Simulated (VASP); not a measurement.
# MgRh (Pm-3m) in VASP: a series of runs

Runs on MgRh. Level: PBEsol. Tasks: single point.

All numbers are computed with VASP 6.6.1; they aren't measurements. Logs are shortened: lines on timing, memory, paths and dates and some standing lists are left out, and cuts for length are marked.

### 1 The cell of the first run

It takes space group Pm-3m (No. 221, cubic). Conventional cell: a = 2.987 Å, b = 2.987 Å, c = 2.987 Å, α = 90.00°, β = 90.00°, γ = 90.00°. Within 3.4 Å of Mg (site symmetry m-3m) lie 8 Rh at 2.59 Å and 6 Mg at 2.99 Å. Within 3.4 Å of Rh (site symmetry m-3m) lie 8 Mg at 2.59 Å and 6 Rh at 2.99 Å.

### 2 Single point, PBEsol

File INCAR:

```
SYSTEM = MgRh
PREC     = Accurate       ! precision mode
ENCUT    = 520            ! plane-wave cutoff, eV
EDIFF    = 1E-6           ! SCF threshold, eV
ISMEAR   = -1             ! smearing method
SIGMA    = 0.1            ! smearing width, eV
LREAL    = .FALSE.        ! projectors in reciprocal space
LASPH    = .TRUE.         ! aspherical terms in the spheres
NELM     = 80             ! most SCF steps
ALGO     = Normal         ! electronic algorithm
ISIF     = 2              ! what is computed and relaxed
LWAVE    = .FALSE.        ! write WAVECAR
LCHARG   = .FALSE.        ! write CHGCAR
GGA      = PS             ! functional
NBANDS   = 16             ! bands
```

File KPOINTS:

```
regular mesh
0
G
  16 16 16
  0 0 0
```

File POSCAR:

```
MgRh
1.0
    2.9872360881      0.0000000000      0.0000000000
    0.0000000000      2.9872360881      0.0000000000
    0.0000000000      0.0000000000      2.9872360881
Mg Rh
1 1
Direct
    0.0000000000      0.0000000000      0.0000000000
    0.5000000000      0.5000000000      0.5000000000
```

Potentials or basis: VASP PAW PBE potentials, release 64 (Mg, Rh_pv).

Command:

```console
cat potpaw_PBE.64/Mg/POTCAR potpaw_PBE.64/Rh_pv/POTCAR > POTCAR
mpirun -np 1 vasp_std > vasp.out
```

OUTCAR:

```text
SYSTEM = MgRh
   PREC = Accurate
   ENCUT = 520
   EDIFF = 1E-6
   ISMEAR = -1
   LREAL = .FALSE.
   LASPH = .TRUE.
   NELM = 80
   ISIF = 2
   GGA = PS

 ion  position               nearest neighbor table
   1  0.000  0.000  0.000-   2 2.59   2 2.59   2 2.59   2 2.59   2 2.59   2 2.59   2 2.59   2 2.59

   2  0.500  0.500  0.500-   1 2.59   1 2.59   1 2.59   1 2.59   1 2.59   1 2.59   1 2.59   1 2.59

  LATTYP: Found a simple cubic cell.
 ALAT       =     2.9872360881

  Lattice vectors:

 A1 = (   2.9872360881,   0.0000000000,   0.0000000000)
 A2 = (   0.0000000000,   2.9872360881,   0.0000000000)
 A3 = (   0.0000000000,   0.0000000000,   2.9872360881)

Analysis of symmetry for initial positions (statically):
=====================================================================
 Subroutine PRICEL returns:
 Original cell was already a primitive cell.

 Routine SETGRP: Setting up the symmetry group for a
 simple cubic supercell.

 Subroutine GETGRP returns: Found 48 space group operations
 (whereof 48 operations were pure point group operations)
 out of a pool of 48 trial point group operations.

The static configuration has the point symmetry O_h .

Analysis of symmetry for dynamics (positions and initial velocities):
=====================================================================
 Subroutine PRICEL returns:
 Original cell was already a primitive cell.

 Routine SETGRP: Setting up the symmetry group for a
 simple cubic supercell.

 Subroutine GETGRP returns: Found 48 space group operations
 (whereof 48 operations were pure point group operations)
 out of a pool of 48 trial point group operations.

The dynamic configuration has the point symmetry O_h .

 Subroutine INISYM returns: Found 48 space group operations
 (whereof 48 operations are pure point group operations),
 and found     1 'primitive' translations

----------------------------------------------------------------------------------------

                                     Primitive cell

  volume of cell :      26.6568

  direct lattice vectors                    reciprocal lattice vectors
     2.987236088  0.000000000  0.000000000     0.334757606  0.000000000  0.000000000
     0.000000000  2.987236088  0.000000000     0.000000000  0.334757606  0.000000000
     0.000000000  0.000000000  2.987236088     0.000000000  0.000000000  0.334757606

  length of vectors
     2.987236088  2.987236088  2.987236088     0.334757606  0.334757606  0.334757606

  position of ions in fractional coordinates (direct lattice)
     0.000000000  0.000000000  0.000000000
     0.500000000  0.500000000  0.500000000

  ion indices of the primitive-cell ions
   primitive index   ion index
                 1           1
                 2           2

----------------------------------------------------------------------------------------

 KPOINTS: regular mesh

Automatic generation of k-mesh.
 Grid dimensions read from file:
 generate k-points for:   16   16   16

 Generating k-lattice:

  Cartesian coordinates                     Fractional coordinates (reciprocal lattice)
     0.020922350  0.000000000  0.000000000     0.062500000  0.000000000  0.000000000
     0.000000000  0.020922350  0.000000000     0.000000000  0.062500000  0.000000000
     0.000000000  0.000000000  0.020922350     0.000000000  0.000000000  0.062500000

  Length of vectors
     0.020922350  0.020922350  0.020922350

  Shift w.r.t. Gamma in fractional coordinates (k-lattice)
     0.000000000  0.000000000  0.000000000

 Subroutine IBZKPT returns following result:
 ===========================================

 Found    165 irreducible k-points:

 Following reciprocal coordinates:
            Coordinates               Weight
  0.000000  0.000000  0.000000      1.000000
  0.062500  0.000000  0.000000      6.000000
  0.125000  0.000000  0.000000      6.000000
  0.187500  0.000000  0.000000      6.000000
  0.250000  0.000000  0.000000      6.000000
  0.312500  0.000000  0.000000      6.000000
[... 16 lines left out ...]
  0.437500  0.125000  0.000000     24.000000
  0.500000  0.125000  0.000000     12.000000
 [... further k-points ...]
   k-points           NKPTS =    165   k-points in BZ     NKDIM =    165   number of bands    NBANDS=     16
   number of dos      NEDOS =    301   number of ions     NIONS =      2
   total plane-waves  NPLWV =  13824
   dimension x,y,z NGX =    24 NGY =   24 NGZ =   24
   dimension x,y,z NGXF=    48 NGYF=   48 NGZF=   48
   ions per type =               1   1
   NGX,Y,Z   is equivalent  to a cutoff of  13.36, 13.36, 13.36 a.u.
   NGXF,Y,Z  is equivalent  to a cutoff of  26.71, 26.71, 26.71 a.u.
 SYSTEM =  MgRh
   PREC   = accura    normal or accurate (medium, high low for compatibility)
   ISTART =      0    job   : 0-new  1-cont  2-samecut
   ICHARG =      2    charge: 1-file 2-atom 10-const
   ISPIN  =      1    spin polarized calculation?
   LNONCOLLINEAR =      F non collinear calculations
   LSORBIT =      F    spin-orbit coupling
   LASPH  =      T    aspherical Exc in radial PAW
   ENCUT  =  520.0 eV  38.22 Ry    6.18 a.u.   5.55  5.55  5.55*2*pi/ulx,y,z
   NELM   =     80;   NELMIN=  2; NELMDL= -5     # of ELM steps
   EDIFF  = 0.1E-05   stopping-criterion for ELM
   LREAL  =      F    real-space projection
[... 7 lines left out ...]
   TEBEG  =    0.0;   TEEND  =   0.0 temperature during run
   PSTRESS=    0.0 pullay stress
   NELECT =      17.0000    total number of electrons
   NUPDOWN=      -1.0000    fix difference up-down
   EMIN   =  10.00;   EMAX   =-10.00  energy-range for DOS
   EFERMI =   0.00;   METHOD = LEGACY
   ISMEAR =    -1;   SIGMA  =   0.10  broadening in eV -4-tet -1-fermi 0-gaus
   EFERMI_NEDOS =   21; number of points for ismear=-14 and -15
   IALGO  =     38    algorithm
   IMIX   =      4    mixing-type and parameters
     AMIX     =   0.40;   BMIX     =  1.00
     AMIX_MAG =   1.60;   BMIX_MAG =  1.00
  volume/ion in A,a.u.               =      13.33        89.94
  Fermi-wavevector in a.u.,A,eV,Ry     =   1.409143  2.662893 27.016853  1.985683
  Thomas-Fermi vector in A             =   2.531229
   LORBIT       =      0    0 simple, 1 ext, 2 COOP (PROOUT), +10 PAW based schemes
   GGA     = PS    functional components
   LHFCALC =     F    Hartree Fock is set to
   AEXX    =    0.0000 exact exchange contribution
   IVDW    =     0    specifies the selected vdW correction
   LEPSILON=     F    determine dielectric tensor
   LRPA    =     F    only Hartree local field effects (RPA)
 non-spin polarized calculation
  energy-cutoff  :      520.00
  volume of cell :       26.66
 maximum number of plane-waves:       739
 NGX is ok and might be reduce to    24
   NGX = 11   NGY = 11   NGZ = 11

 number of electron      16.9999995 magnetization

 Free energy of the ion-electron system (eV)
  ---------------------------------------------------
  ext. energy  EPLUGINS =         0.00000000
  ---------------------------------------------------
  free energy    TOTEN  =       -10.53418588 eV

  energy without entropy =      -10.49397465  energy(sigma->0) =      -10.51408026

 E-fermi :   7.8581     XC(G=0): -12.3939

 val. band max:        7.8447494203   @ k =   0.4375   0.3750   0.3125
 cond. band min:       7.8647010521   @ k =   0.5000   0.4375   0.3750
 fundamental gap:      0.0199516317
 Fermi energy:         7.8580881432

 k-point     1 :       0.0000    0.0000    0.0000
  band No.  band energies     occupation
      1     -37.3839      2.00000
      2     -37.3839      2.00000
      3     -37.3839      2.00000
      4       0.2911      2.00000
      5       4.3983      2.00000
      6       4.3983      2.00000
[... 8 lines left out ...]
     15      26.7144      0.00000
     16      28.9734      0.00000

 k-point     2 :       0.0625    0.0000    0.0000
  band No.  band energies     occupation
      1     -37.3894      2.00000
      2     -37.3835      2.00000
      3     -37.3835      2.00000
      4       0.3671      2.00000
      5       4.4187      2.00000
      6       4.4383      2.00000
[... 8 lines left out ...]
     15      26.9376      0.00000
     16      28.8098      0.00000

 k-point     3 :       0.1250    0.0000    0.0000
  band No.  band energies     occupation
      1     -37.4051      2.00000
      2     -37.3823      2.00000
      3     -37.3823      2.00000
      4       0.5911      2.00000
      5       4.4777      2.00000
      6       4.5527      2.00000
[... 8 lines left out ...]
     15      27.6136      0.00000
     16      28.3311      0.00000

 k-point     4 :       0.1875    0.0000    0.0000
  band No.  band energies     occupation
      1     -37.4284      2.00000
      2     -37.3806      2.00000
      3     -37.3806      2.00000
      4       0.9509      2.00000
      5       4.5682      2.00000
      6       4.7228      2.00000
[... 8 lines left out ...]
     15      27.6239      0.00000
     16      27.6239      0.00000

 k-point     5 :       0.2500    0.0000    0.0000
  band No.  band energies     occupation
      1     -37.4558      2.00000
      2     -37.3785      2.00000
      3     -37.3785      2.00000
      4       1.4243      2.00000
      5       4.6788      2.00000
      6       4.9159      2.00000
[... 8 lines left out ...]
     15      26.8044      0.00000
     16      26.8044      0.00000

 k-point     6 :       0.3125    0.0000    0.0000
  band No.  band energies     occupation
      1     -37.4831      2.00000
      2     -37.3764      2.00000
      3     -37.3764      2.00000
      4       1.9762      2.00000
      5       4.7937      2.00000
      6       5.0832      2.00000
[... 8 lines left out ...]
     15      25.9744      0.00000
     16      25.9744      0.00000
[... 267 lines left out ...]
 k-point    21 :       0.3125    0.1250    0.0000
  band No.  band energies     occupation
      1     -37.4809      2.00000
      2     -37.3969      2.00000
      3     -37.3746      2.00000
      4       2.2409      2.00000
      5       4.8838      2.00000
      6       5.1660      2.00000
[... 8 lines left out ...]
     15      24.9086      0.00000
     16      26.0043      0.00000

 k-point    22 :       0.3750    0.1250    0.0000
  band No.  band energies     occupation
      1     -37.5039      2.00000
      2     -37.3950      2.00000
      3     -37.3728      2.00000
      4       2.8038      2.00000
      5       4.9326      2.00000
      6       5.1595      2.00000
[... 8 lines left out ...]
     15      25.1895      0.00000
     16      25.3755      0.00000

 k-point    23 :       0.4375    0.1250    0.0000
  band No.  band energies     occupation
      1     -37.5191      2.00000
      2     -37.3937      2.00000
      3     -37.3716      2.00000
      4       3.3006      2.00000
      5       4.8229      2.00000
      6       5.1454      2.00000
[... 8 lines left out ...]
     15      24.5687      0.00000
     16      25.9180      0.00000

 k-point    24 :       0.5000    0.1250    0.0000
  band No.  band energies     occupation
      1     -37.5245      2.00000
      2     -37.3932      2.00000
      3     -37.3712      2.00000
      4       3.5327      2.00000
      5       4.7082      2.00000
      6       5.1550      2.00000
[... 8 lines left out ...]
     15      24.3194      0.00000
     16      26.1991      0.00000

 [... further k-points ...]

------------------------ aborting loop because EDIFF is reached ----------------------------------------

  FORCE on cell =-STRESS in cart. coord.  units (eV):
  Direction    XX          YY          ZZ          XY          YZ          ZX
  --------------------------------------------------------------------------------------
  -------------------------------------------------------------------------------------
  Total        2.5560823      2.5560823      2.5560823      0.0000000      0.0000000     -0.0000000
  in kB      153.6302642    153.6302642    153.6302642      0.0000000      0.0000000     -0.0000000
  external PRESSURE =     153.6302642 kB  Pullay stress =       0.0000000 kB

 VOLUME and BASIS-vectors are now :
 -----------------------------------------------------------------------------
  energy-cutoff  :      520.00
  volume of cell :       26.66
      direct lattice vectors                 reciprocal lattice vectors
     2.987236088  0.000000000  0.000000000     0.334757606  0.000000000  0.000000000
     0.000000000  2.987236088  0.000000000     0.000000000  0.334757606  0.000000000
     0.000000000  0.000000000  2.987236088     0.000000000  0.000000000  0.334757606

 POSITION                                       TOTAL-FORCE (eV/Angst)
 -----------------------------------------------------------------------------------
      0.00000      0.00000      0.00000         0.000000      0.000000      0.000000
      1.49362      1.49362      1.49362         0.000000      0.000000      0.000000
 -----------------------------------------------------------------------------------
    total drift:                                0.000000     -0.000000     -0.000000

  FREE ENERGIE OF THE ION-ELECTRON SYSTEM (eV)
  ---------------------------------------------------
  free  energy   TOTEN  =       -10.5341858797 eV

  energy  without entropy=      -10.4939746478  energy(sigma->0) =      -10.51408026
```

Run time: 23 s. Hardware: 1 thread of Intel Xeon 6975P-C (Granite Rapids), shared host; peak memory 0.19 GiB.

What came out:

```yaml
Free_energy: -10.5342 eV
Pressure: 15.4 GPa
Band_gap_on_the_k_mesh: zero (an odd number of electrons rules out a gap without spin polarisation)
```

Caveat: the cell stands under pressure; the PAW data sets were made with another functional, which shifts forces and pressure a little.

(Part 1 of 2 ends here.)
